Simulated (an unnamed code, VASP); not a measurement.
# Cross-check of TiO2 between VASP and the unnamed code, part 2 of 2

Wanted: the spread between two codes on one cell, functional and k mesh. Of the first pair: The structure shown is the start of the unnamed-code relaxation below; VASP solves that cell, so the two are compared at the walk's first step.

VASP 6.6.1 and the unnamed code.

So far: Set-up; the unnamed code: relaxation, PBE; VASP: single point, PBE, start cell, pair 1.

### 3. VASP: single point, PBE, start cell, pair 1 (continued)

Level of this step: PBE, no spin polarisation; plane waves and PAW (Ti_sv, O) (VASP).

Numbers of over 12 decimals in the logs are rounded to 6 here.

Parts of OUTCAR (step 3):

```text
ion  position               nearest neighbor table
   1  0.333  0.333  0.320-   2 2.27   3 2.27   2 2.27   2 2.27   3 2.27   3 2.27
   2  0.000  0.000  0.282-   1 2.27   1 2.27   1 2.27
   3  0.667  0.667  0.359-   1 2.27   1 2.27   1 2.27

  LATTYP: Found a hexagonal cell.
 ALAT       =     3.4597438315
 C/A-ratio  =     8.1349228067

 Subroutine GETGRP returns: Found 12 space group operations
 (whereof  6 operations were pure point group operations)

The static configuration has the point symmetry C_3v.
 The point group associated with its full space group is D_3d.

 Found     12 irreducible k-points:

   k-points           NKPTS =     12   k-points in BZ     NKDIM =     12   number of bands    NBANDS=     18

   dimension x,y,z NGX =    28 NGY =   28 NGZ =  210
   dimension x,y,z NGXF=    56 NGYF=   56 NGZF=  420

   ENCUT  =  520.0 eV  38.22 Ry    6.18 a.u.   6.43  6.43 52.33*2*pi/ulx,y,z

   NELECT =      24.0000    total number of electrons

 k-points in reciprocal lattice and weights: Automatic mesh
   0.00000000  0.00000000  0.00000000       0.012
   0.11111111 -0.00000000  0.00000000       0.074
   0.22222222  0.00000000  0.00000000       0.074
   0.33333333 -0.00000000  0.00000000       0.074
   0.44444444  0.00000000  0.00000000       0.074
   0.22222222  0.11111111  0.00000000       0.074
   0.33333333  0.11111111  0.00000000       0.148
   0.44444444  0.11111111  0.00000000       0.148
  -0.44444444  0.11111111  0.00000000       0.074
   0.44444444  0.22222222  0.00000000       0.074
  -0.44444444  0.22222222  0.00000000       0.148
  -0.33333333  0.33333333  0.00000000       0.025

 dipolmoment           0.000000      0.000000      0.000004 electrons x Angstroem

 average (electrostatic) potential at core
       1 -88.7043       2 -80.2602       3 -80.2601

 E-fermi :  -5.9220

 k-point     1 :       0.0000    0.0000    0.0000
  band No.  band energies     occupation
    ...
      8      -9.0709      2.00000
      9      -9.0624      2.00000
     10      -6.9759      2.00000
     11      -6.9759      2.00000
     12      -6.8858      2.00000
     13      -5.2074      0.00000
     14      -5.2074      0.00000
     15      -4.3856      0.00000
     16      -2.7816      0.00000
     17      -2.7816      0.00000
    ...

 k-point     2 :       0.1111   -0.0000    0.0000
  band No.  band energies     occupation
    ...
      8      -9.0048      2.00000
      9      -8.9823      2.00000
     10      -7.3334      2.00000
     11      -7.1297      2.00000
     12      -6.7967      2.00000
     13      -5.1124      0.00000
     14      -5.0647      0.00000
     15      -4.3975      0.00000
     16      -2.9918      0.00000
     17      -2.8296      0.00000
    ...

 k-point     3 :       0.2222    0.0000    0.0000
  band No.  band energies     occupation
    ...
      8      -8.8499      2.00000
      9      -8.8356      2.00000
     10      -7.8989      2.00000
     11      -7.4274      2.00000
     12      -6.6917      2.00000
     13      -5.0003      0.00000
     14      -4.8220      0.00000
     15      -4.4843      0.00000
     16      -3.3547      0.00000
     17      -2.9208      0.00000
    ...

  Total      -13.0444559    -13.0444542     -6.5460421     -0.0000000     -0.0000000      0.0000000
  in kB      -71.6342369    -71.6342276    -35.9478947     -0.0000000     -0.0000000      0.0000000
  external PRESSURE =     -59.7387864 kB  Pullay stress =       0.0000000 kB

  energy-cutoff  :      520.00
  volume of cell :      291.75
      direct lattice vectors                 reciprocal lattice vectors
     3.459744000  0.000000000  0.000000000     0.289038727 -0.166876597  0.000000000
     1.729872000  2.996226000  0.000000000     0.000000000  0.333753195  0.000000000
     0.000000000  0.000000000 28.144749000     0.000000000  0.000000000  0.035530606

 POSITION                                       TOTAL-FORCE (eV/Angst)
 -----------------------------------------------------------------------------------
      1.72987      0.99874      9.01537        -0.000000      0.000000     -0.000000
      0.00000      0.00000      7.92919        -0.000000     -0.000000      2.987666
      3.45974      1.99748     10.10156         0.000000     -0.000000     -2.987666
 -----------------------------------------------------------------------------------
    total drift:                               -0.000000     -0.000000      0.000078

  FREE ENERGIE OF THE ION-ELECTRON SYSTEM (eV)
  ---------------------------------------------------
  free  energy   TOTEN  =       -23.8127967741 eV

  energy  without entropy=      -23.8127966034  energy(sigma->0) =      -23.81279669

 vacuum level on the upper side and lower side of the slab         1.465         1.465

 total charge
# of ion       s       p       d       tot
------------------------------------------
    1        2.136   6.095   1.472   9.703
    2        1.574   3.269   0.000   4.843
    3        1.574   3.269   0.000   4.843
--------------------------------------------------
tot          5.284  12.633   1.472  19.390

[... 3 further parts left out ...]
```

This run has no spin polarisation, so a moment on Ti, if there is one, isn't seen.

### 4. Side by side

Known differences besides the potentials themselves: the unnamed code cuts the interaction across the vacuum, VASP repeats the sheet with a dipole correction (LDIPOL); the cutoff is 420 eV in the unnamed code and 520 eV in VASP. Total energies have different zeros and are not compared.

Forces (eV/Å; atoms numbered as in POSCAR):

```
atom       unnamed x, y, z          VASP x, y, z
 Ti1   0.000, 0.000, 0.000   0.000, 0.000, 0.000
  O2   0.000, 0.000, 3.010   0.000, 0.000, 2.988
  O3  0.000, 0.000, -3.010  0.000, 0.000, -2.988
```

The forces differ by 11 meV/Å r.m.s., which is 0.8 % of the r.m.s. force of 1.408 eV/Å (both taken over all components). Where the cell holds vacuum, a pressure given here is an average over it and none of the material.

### 5. The unnamed code: relaxation, PBE

This run makes the geometry at which the two programs are then compared.

The structure compared here is the end of the unnamed-code relaxation.

This is the run of step 2 again, met here at its other cell.

### 6. VASP: single point, PBE, relaxed cell, pair 2

The same cell, functional, mesh and smearing now go to VASP, with its own data sets.

The input, INCAR:

```
SYSTEM = TiO2
PREC = Accurate
ENCUT = 520
EDIFF = 1E-06
NELM = 120
ISMEAR = -1
SIGMA = 0.05
LREAL = .FALSE.
ALGO = Normal
GGA = PE
NBANDS = 18
LASPH = .TRUE.
LORBIT = 11
LWAVE = .FALSE.
LCHARG = .FALSE.
ISIF = 2
LDIPOL = .TRUE.
IDIPOL = 3
DIPOL = 0.5 0.5 0.32
LVHAR = .TRUE.
GGA_COMPAT = .FALSE.
EFERMI = MIDGAP
NELMDL = -8
KPAR = 2
```

The input, POSCAR:

```
TiO2
1.0
    2.9896428467     -0.0000000050      0.0000000000
    1.4948214277      2.5891066510      0.0000000000
    0.0000000000      0.0000000000     28.1447485797
Ti O
1 2
Direct
    0.3333333333      0.3333333333      0.3203216866
    0.0000000000      0.0000000000      0.2860435285
    0.6666666667      0.6666666667      0.3545998448
```

The input, KPOINTS:

```
Automatic mesh
0
Gamma
9 9 1
0 0 0
```

Potentials, in the order of the species: Ti_sv and O (PBE family, release 64).

Started as:

```sh
$ mpirun -np 2 vasp_std
```

The program printed:

```text
[... set-up lines as in an earlier step ...]
 entering main loop
       N       E                     dE             d eps       ncg     rms          rms(c)
DAV:   1     0.220204630198E+03    0.22020E+03   -0.11691E+04   536   0.106E+03
DAV:   2     0.164236966041E+01   -0.21856E+03   -0.21091E+03   582   0.292E+02
DAV:   3    -0.334652044945E+02   -0.35108E+02   -0.34967E+02   678   0.118E+02
DAV:   4    -0.348176837648E+02   -0.13525E+01   -0.13508E+01   586   0.222E+01
[...]
DAV:  25    -0.264972121407E+02   -0.23294E-05   -0.63778E-08   388   0.265E-03    0.440E-04
DAV:  26    -0.264972162310E+02   -0.40903E-05   -0.82507E-08   368   0.225E-03    0.394E-04
DAV:  27    -0.264972168429E+02   -0.61197E-06   -0.73658E-09   346   0.803E-04
   1 F= -.26497217E+02 E0= -.26497217E+02  d E =-.110485E-11
```

Parts of OUTCAR (step 6):

```text
  Total        0.1814859      0.1814859      0.0632658      0.0000000      0.0000000     -0.0000000
  in kB        1.3347099      1.3347099      0.4652785      0.0000000      0.0000000     -0.0000000
  external PRESSURE =       1.0448994 kB  Pullay stress =       0.0000000 kB

 POSITION                                       TOTAL-FORCE (eV/Angst)
 -----------------------------------------------------------------------------------
      1.49482      0.86304      9.01537         0.000000      0.000000      0.000000
      0.00000      0.00000      8.05062         0.000000     -0.000000     -0.059021
      2.98964      1.72607      9.98012        -0.000000     -0.000000      0.059021
 -----------------------------------------------------------------------------------
    total drift:                                0.000000      0.000000      0.000069

  FREE ENERGIE OF THE ION-ELECTRON SYSTEM (eV)
  ---------------------------------------------------
  free  energy   TOTEN  =       -26.4972168429 eV

  energy  without entropy=      -26.4972168429  energy(sigma->0) =      -26.49721684

[... 1 part as in an earlier step ...]

[... 2 further parts left out ...]
[key lines of the parts left out:]
E-fermi :  -5.1891
```

### 7. Comparison

The two programs side by side:

```
              quantity  unnamed  VASP  difference
gap on the k mesh (eV)   2.752  2.726      +0.026
```

Forces (eV/Å; atoms numbered as in POSCAR):

```
atom      unnamed x, y, z          VASP x, y, z
 Ti1  0.000, 0.000, 0.000   0.000, 0.000, 0.000
  O2  0.000, 0.000, 0.000  0.000, 0.000, -0.059
  O3  0.000, 0.000, 0.000   0.000, 0.000, 0.059
```

The forces differ by 28 meV/Å r.m.s., where the r.m.s. force is 0.000 eV/Å in the unnamed code and 0.028 eV/Å in VASP: the atoms lie near their places of rest in the unnamed code, so a percentage would say little (all taken over all components). A gap on the mesh is an upper bound, since the band edges may lie between its points. Where the cell holds vacuum, a pressure given here is an average over it and none of the material.

### 8. Outcome

* r.m.s. force difference (single point, PBE, start cell, pair 1): 0.76 % of the r.m.s. force
* r.m.s. force difference (single point, PBE, relaxed cell, pair 2): 28 meV/Å

What this shows: The r.m.s. force difference is 28 meV/Å (single point, PBE, relaxed cell, pair 2), beyond the 12 meV/Å picked in this series as the mark of a large difference. What causes the difference of the single point, PBE, relaxed cell, pair 2 pair stays open here. How closely two codes agree says nothing of how well the functional describes the real material.

[Lines on the potential files, build, host, timing and source positions are cut from VASP's logs without a mark.]

[Logs are printed without paths, hosts, clocks, repeated set-up lines and the standing remarks that a program may print on its own settings, such as how far it seeks lower states.]

[Hosts, paths, dates, database ids (printed as entryN), source tags and the programs' standing remarks are cut or masked in the printed files.]

[VASP runs that did not converge can be left out without a line of their own.]
